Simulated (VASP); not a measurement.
# FeSe2 (Pnnm) in VASP: single point with r2SCAN+U

Aim: the single point of FeSe2 with r2SCAN+U.

Everything below comes from runs of VASP 6.6.1. Logs are shortened: lines on timing, memory, paths and dates and some standing lists are left out, and cuts for length are marked.

## (1) The cell of the first run

It takes space group Pnnm (No. 58, orthorhombic). Conventional cell: a = 4.788 Å, b = 5.778 Å, c = 3.582 Å, α = 90.00°, β = 90.00°, γ = 90.00°. Fe (site symmetry 2/m) has 6 Se at 2.37 to 2.38 Å within 3.1 Å. Se (site symmetry m) has 3 Fe at 2.37 to 2.38 Å and 12 Se at 2.55 to 3.58 Å within 3.6 Å.

## (2) Single point, r2SCAN+U, collinear spin, antiferromagnetic start

Input file POSCAR:

```
FeSe2
1.0
    4.7884999200      0.0000000000      0.0000000000
    0.0000000000      5.7781999000      0.0000000000
    0.0000000000      0.0000000000      3.5820999400
Fe Se
2 4
Direct
    0.0000000000      0.0000000000      0.0000000000
    0.5000000000      0.5000000000      0.5000000000
    0.2148000000      0.3692000000      0.0000000000
    0.7852000000      0.6308000000      0.0000000000
    0.7148000000      0.1308000000      0.5000000000
    0.2852000000      0.8692000000      0.5000000000
```

Input file INCAR.step1:

```
  PREC = Accurate
  ENCUT = 520
  ISMEAR = 0
  SIGMA = 0.05
  LREAL = F
  LASPH = T
  NELM = 150
  ISPIN = 2
  MAGMOM = 4 -4 0 0 0 0
  LMAXMIX = 4
  LDAU = T
  LDAUTYPE = 2
  LDAUL = 2 -1
  LDAUU = 2 0
  LDAUJ = 0 0
  NBANDS = 33
  GGA = PE
  ALGO = Normal
  EDIFF = 1E-4
  LWAVE = T
  LCHARG = F
```

Input file INCAR.step2:

```
  PREC = Accurate
  ENCUT = 520
  EDIFF = 1E-7
  ISMEAR = 0
  SIGMA = 0.05
  LREAL = F
  LASPH = T
  NELM = 150
  ALGO = Normal
  ISIF = 2
  LWAVE = F
  LCHARG = F
  ISPIN = 2
  MAGMOM = 4 -4 0 0 0 0
  LORBIT = 11
  LMAXMIX = 4
  LDAU = T
  LDAUTYPE = 2
  LDAUL = 2 -1
  LDAUU = 2 0
  LDAUJ = 0 0
  LDAUPRINT = 1
  METAGGA = R2SCAN
  LMIXTAU = T
  NBANDS = 33
  ISTART = 1
```

Input file KPOINTS:

```
regular mesh
0
Gamma
  4 4 5
```

Potentials or basis: VASP PAW PBE potentials, release 64 (Fe, Se).

Launch:

```bash
$ cat potpaw_PBE.64/Fe/POTCAR potpaw_PBE.64/Se/POTCAR > POTCAR
$ cp INCAR.step1 INCAR
$ mpirun -np 1 vasp_std > vasp.out
$ cp INCAR.step2 INCAR
$ mpirun -np 1 vasp_std > vasp.out
```

OUTCAR:

```text
PREC = Accurate
   ENCUT = 520
   EDIFF = 1E-7
   ISMEAR = 0
   LREAL = F
   LASPH = T
   NELM = 150
   ISIF = 2
   ISPIN = 2
   LORBIT = 11
   METAGGA = R2SCAN
   ISTART = 1

 ion  position               nearest neighbor table
   1  0.000  0.000  0.000-   3 2.37   4 2.37   5 2.38   6 2.38   5 2.38   6 2.38
   2  0.500  0.500  0.500-   5 2.37   6 2.37   3 2.38   4 2.38   3 2.38   4 2.38
   3  0.215  0.369  0.000-   1 2.37   2 2.38   2 2.38   4 2.55
   4  0.785  0.631  0.000-   1 2.37   2 2.38   2 2.38   3 2.55
   5  0.715  0.131  0.500-   2 2.37   1 2.38   1 2.38   6 2.55
   6  0.285  0.869  0.500-   2 2.37   1 2.38   1 2.38   5 2.55

  LATTYP: Found a simple orthorhombic cell.
 ALAT       =     3.5820999400
 B/A-ratio  =     1.3367856844
 C/A-ratio  =     1.6130761276

  Lattice vectors:

 A1 = (   0.0000000000,   0.0000000000,   3.5820999400)
 A2 = (   4.7884999200,   0.0000000000,   0.0000000000)
 A3 = (   0.0000000000,   5.7781999000,   0.0000000000)

Analysis of symmetry for initial positions (statically):
=====================================================================
 Subroutine PRICEL returns:
 Original cell was already a primitive cell.

 Routine SETGRP: Setting up the symmetry group for a
 simple orthorhombic supercell.

 Subroutine GETGRP returns: Found  8 space group operations
 (whereof  4 operations were pure point group operations)
 out of a pool of  8 trial point group operations.

The static configuration has the point symmetry C_2h.
 The point group associated with its full space group is D_2h.

Analysis of symmetry for dynamics (positions and initial velocities):
=====================================================================
 Subroutine PRICEL returns:
 Original cell was already a primitive cell.

 Routine SETGRP: Setting up the symmetry group for a
 simple orthorhombic supercell.

 Subroutine GETGRP returns: Found  8 space group operations
 (whereof  4 operations were pure point group operations)
 out of a pool of  8 trial point group operations.

The dynamic configuration has the point symmetry C_2h.
 The point group associated with its full space group is D_2h.

Analysis of structural, dynamic, and magnetic symmetry:
=====================================================================
 Subroutine PRICEL returns:
 Original cell was already a primitive cell.

 Routine SETGRP: Setting up the symmetry group for a
 simple orthorhombic supercell.

 Subroutine GETGRP returns: Found  8 space group operations
 (whereof  4 operations were pure point group operations)
 out of a pool of  8 trial point group operations.

The overall configuration has the point symmetry C_2h.
 The point group associated with its full space group is D_2h.

 Subroutine INISYM returns: Found  8 space group operations
 (whereof  4 operations are pure point group operations),
 and found     1 'primitive' translations

----------------------------------------------------------------------------------------

                                     Primitive cell
[... 165 lines left out ...]

  o =  0.0744  v =  0.0000  0.0000  0.0000  0.0000  0.0000 -0.6770 -0.0000 -0.6948 -0.0000  0.2428      0.0000  0.0000  0.0000  0.0000  0.0000  0.0000  0.0000  0.0000  0.0000  0.0000
  o =  0.2182  v =  0.0000  0.0000  0.0000  0.0000  0.0000  0.0000 -0.8725  0.0000 -0.4887  0.0000      0.0000  0.0000  0.0000  0.0000  0.0000  0.0000  0.0000  0.0000  0.0000  0.0000
  o =  0.3113  v =  0.0000  0.0000  0.0000  0.0000  0.0000  0.5285  0.0000 -0.6885 -0.0000 -0.4967      0.0000  0.0000  0.0000  0.0000  0.0000  0.0000  0.0000  0.0000  0.0000  0.0000
  o =  0.3284  v =  0.0000  0.0000  0.0000  0.0000  0.0000 -0.0000  0.4887  0.0000 -0.8725  0.0000      0.0000  0.0000  0.0000  0.0000  0.0000  0.0000  0.0000  0.0000  0.0000  0.0000
  o =  0.7356  v =  0.0000  0.0000  0.0000  0.0000  0.0000 -0.5122 -0.0000  0.2079  0.0000 -0.8333      0.0000  0.0000  0.0000  0.0000  0.0000  0.0000  0.0000  0.0000  0.0000  0.0000
  o =  0.9021  v =  0.7634  0.0000 -0.3653  0.0000  0.5327  0.0000  0.0000  0.0000  0.0000  0.0000      0.0000  0.0000  0.0000  0.0000  0.0000  0.0000  0.0000  0.0000  0.0000  0.0000
  o =  0.9239  v =  0.0000  0.9888 -0.0000  0.1495 -0.0000  0.0000  0.0000  0.0000  0.0000  0.0000      0.0000  0.0000  0.0000  0.0000  0.0000  0.0000  0.0000  0.0000  0.0000  0.0000
  o =  0.9312  v =  0.4808 -0.0000 -0.2294  0.0000 -0.8463  0.0000  0.0000  0.0000  0.0000  0.0000      0.0000  0.0000  0.0000  0.0000  0.0000  0.0000  0.0000  0.0000  0.0000  0.0000
  o =  0.9411  v = -0.4314 -0.0000 -0.9022  0.0000 -0.0005  0.0000  0.0000  0.0000  0.0000  0.0000      0.0000  0.0000  0.0000  0.0000  0.0000  0.0000  0.0000  0.0000  0.0000  0.0000
  o =  0.9420  v =  0.0000  0.1495 -0.0000 -0.9888 -0.0000  0.0000  0.0000  0.0000  0.0000  0.0000      0.0000  0.0000  0.0000  0.0000  0.0000  0.0000  0.0000  0.0000  0.0000  0.0000

atom =   2  type =  1  l = 2

 onsite density matrix

spin component  1

  0.3140  0.0000  0.1566  0.0000 -0.2200
  0.0000  0.2445  0.0000  0.0470  0.0000
  0.1566  0.0000  0.2153  0.0000 -0.0336
  0.0000  0.0470  0.0000  0.3021  0.0000
 -0.2200  0.0000 -0.0336  0.0000  0.5919

spin component  2

  0.9160  0.0000 -0.0120  0.0000  0.0118
  0.0000  0.9243  0.0000  0.0027  0.0000
 -0.0120  0.0000  0.9353  0.0000  0.0057
  0.0000  0.0027  0.0000  0.9416  0.0000
  0.0118  0.0000  0.0057  0.0000  0.9229

 occupancies and eigenvectors

  o =  0.0744  v = -0.6770  0.0000  0.6948 -0.0000 -0.2428  0.0000  0.0000  0.0000  0.0000  0.0000      0.0000  0.0000  0.0000  0.0000  0.0000  0.0000  0.0000  0.0000  0.0000  0.0000
  o =  0.2182  v = -0.0000 -0.8725 -0.0000  0.4887 -0.0000  0.0000  0.0000  0.0000  0.0000  0.0000      0.0000  0.0000  0.0000  0.0000  0.0000  0.0000  0.0000  0.0000  0.0000  0.0000
  o =  0.3113  v = -0.5285 -0.0000 -0.6885 -0.0000 -0.4967  0.0000  0.0000  0.0000  0.0000  0.0000      0.0000  0.0000  0.0000  0.0000  0.0000  0.0000  0.0000  0.0000  0.0000  0.0000
  o =  0.3284  v =  0.0000 -0.4887  0.0000 -0.8725  0.0000  0.0000  0.0000  0.0000  0.0000  0.0000      0.0000  0.0000  0.0000  0.0000  0.0000  0.0000  0.0000  0.0000  0.0000  0.0000
  o =  0.7356  v = -0.5122 -0.0000 -0.2079 -0.0000  0.8333  0.0000  0.0000  0.0000  0.0000  0.0000      0.0000  0.0000  0.0000  0.0000  0.0000  0.0000  0.0000  0.0000  0.0000  0.0000
  o =  0.9021  v =  0.0000  0.0000  0.0000  0.0000  0.0000  0.7634  0.0000  0.3653 -0.0000 -0.5327      0.0000  0.0000  0.0000  0.0000  0.0000  0.0000  0.0000  0.0000  0.0000  0.0000
  o =  0.9239  v =  0.0000  0.0000  0.0000  0.0000  0.0000  0.0000 -0.9888  0.0000  0.1495  0.0000      0.0000  0.0000  0.0000  0.0000  0.0000  0.0000  0.0000  0.0000  0.0000  0.0000
  o =  0.9312  v =  0.0000  0.0000  0.0000  0.0000  0.0000 -0.4808 -0.0000 -0.2294  0.0000 -0.8463      0.0000  0.0000  0.0000  0.0000  0.0000  0.0000  0.0000  0.0000  0.0000  0.0000
  o =  0.9411  v =  0.0000  0.0000  0.0000  0.0000  0.0000  0.4314  0.0000 -0.9022 -0.0000 -0.0005      0.0000  0.0000  0.0000  0.0000  0.0000  0.0000  0.0000  0.0000  0.0000  0.0000
  o =  0.9420  v =  0.0000  0.0000  0.0000  0.0000  0.0000 -0.0000 -0.1495  0.0000 -0.9888 -0.0000      0.0000  0.0000  0.0000  0.0000  0.0000  0.0000  0.0000  0.0000  0.0000  0.0000

 number of electron      39.9999999 magnetization      -0.0000000

 Free energy of the ion-electron system (eV)
  ---------------------------------------------------
  ext. energy  EPLUGINS =         0.00000000
  ---------------------------------------------------
  free energy    TOTEN  =       -83.98773223 eV

  energy without entropy =      -83.98526201  energy(sigma->0) =      -83.98649712

 E-fermi :   6.5467     XC(G=0): -11.7710

 val. band max:        6.5067647616   @ k =   0.5000   0.5000   0.4000
 cond. band min:       6.5773013064   @ k =   0.2500   0.5000   0.0000
 fundamental gap:      0.0705365448
 Fermi energy:         6.5467383563

 spin component 1

 k-point     1 :       0.0000    0.0000    0.0000
  band No.  band energies     occupation
      1     -10.6843      1.00000
      2      -8.3413      1.00000
      3      -7.2133      1.00000
      4      -6.5987      1.00000
      5      -1.4939      1.00000
      6      -0.2375      1.00000
[... 1673 lines left out ...]
     31      14.5945      0.00000
     32      14.7053      0.00000

 [... further k-points ...]

 [bands above 32 left out]

------------------------ aborting loop because EDIFF is reached ----------------------------------------

  FORCE on cell =-STRESS in cart. coord.  units (eV):
  Direction    XX          YY          ZZ          XY          YZ          ZX
  --------------------------------------------------------------------------------------
  -------------------------------------------------------------------------------------
  Total       12.9669402     12.6394923     12.4859120     -0.0000000      0.0000000      0.0000000
  in kB      209.6130636    204.3198057    201.8371515     -0.0000000      0.0000000      0.0000000
  external PRESSURE =     205.2566736 kB  Pullay stress =       0.0000000 kB

 VOLUME and BASIS-vectors are now :
 -----------------------------------------------------------------------------
  energy-cutoff  :      520.00
  volume of cell :       99.11
      direct lattice vectors                 reciprocal lattice vectors
     4.788499920  0.000000000  0.000000000     0.208833667  0.000000000  0.000000000
     0.000000000  5.778199900  0.000000000     0.000000000  0.173064279  0.000000000
     0.000000000  0.000000000  3.582099940     0.000000000  0.000000000  0.279165857

 POSITION                                       TOTAL-FORCE (eV/Angst)
 -----------------------------------------------------------------------------------
      0.00000      0.00000      0.00000        -0.000000      0.000000      0.000000
      2.39425      2.88910      1.79105        -0.000000      0.000000      0.000000
      1.02857      2.13331      0.00000        -1.303982      0.273645      0.000000
      3.75993      3.64489      0.00000         1.303982     -0.273645      0.000000
      3.42282      0.75579      1.79105        -1.303982     -0.273645      0.000000
      1.36568      5.02241      1.79105         1.303982      0.273645      0.000000
 -----------------------------------------------------------------------------------
    total drift:                               -0.000000      0.000000      0.000000

  FREE ENERGIE OF THE ION-ELECTRON SYSTEM (eV)
  ---------------------------------------------------
  free  energy   TOTEN  =       -83.9877322292 eV

  energy  without entropy=      -83.9852620079  energy(sigma->0) =      -83.98649712

 total charge

# of ion       s       p       d       tot
------------------------------------------
    1        0.418   0.594   6.279   7.291
    2        0.418   0.594   6.279   7.291
    3        1.483   2.392   0.078   3.953
    4        1.483   2.392   0.078   3.953
    5        1.483   2.392   0.078   3.953
    6        1.483   2.392   0.078   3.953
--------------------------------------------------
tot          6.767  10.758  12.870  30.394

 magnetization (x)

# of ion       s       p       d       tot
------------------------------------------
    1        0.027   0.019   2.973   3.019
    2       -0.027  -0.019  -2.973  -3.019
    3       -0.005   0.013  -0.001   0.007
    4       -0.005   0.013  -0.001   0.007
    5        0.005  -0.013   0.001  -0.007
    6        0.005  -0.013   0.001  -0.007
--------------------------------------------------
tot          0.000   0.000   0.000   0.000
```

Wall time 37 min (1 thread of Intel Xeon Platinum 8559C (Emerald Rapids), shared host); peak memory 0.36 GiB.

Results:

| Property | Result |
| --- | --- |
| Free energy | -83.9877 eV |
| Pressure | 20.5 GPa |
| Largest force | 1.332 eV/Å |
| Band gap on the k mesh | zero (filled and empty bands overlap) |
| Net moment | 0.00 μB per cell |
| Site moments | Fe +3.02, -3.02; Se +0.01, -0.01 (each value once) μB |
| Valence electrons inside the program's atomic spheres | Fe 7.29; Se 3.95 |

Forces on the atoms (eV/Å):
```
Fe   0.000  0.000  0.000
Fe   0.000  0.000  0.000
Se  -1.304  0.274  0.000
Se   1.304 -0.274  0.000
Se  -1.304 -0.274  0.000
Se   1.304  0.274  0.000
```

Eigenvalues of the final occupation matrices:
```tsv
site	spin	trace	eigenvalues
site 1 d	1	4.64	0.90 0.92 0.93 0.94 0.94
site 1 d	2	1.67	0.07 0.22 0.31 0.33 0.74
site 2 d	1	1.67	0.07 0.22 0.31 0.33 0.74
site 2 d	2	4.64	0.90 0.92 0.93 0.94 0.94
```

Caveat: the cell stands under pressure; the antiferromagnetic order is the one typed at the start, and another may lie lower; the PAW data sets were made with another functional, which shifts forces and pressure a little. The state reached can hang on the start; a lower one may exist.

The gap in the log of VASP goes by the Fermi energy; the results here count the filled bands.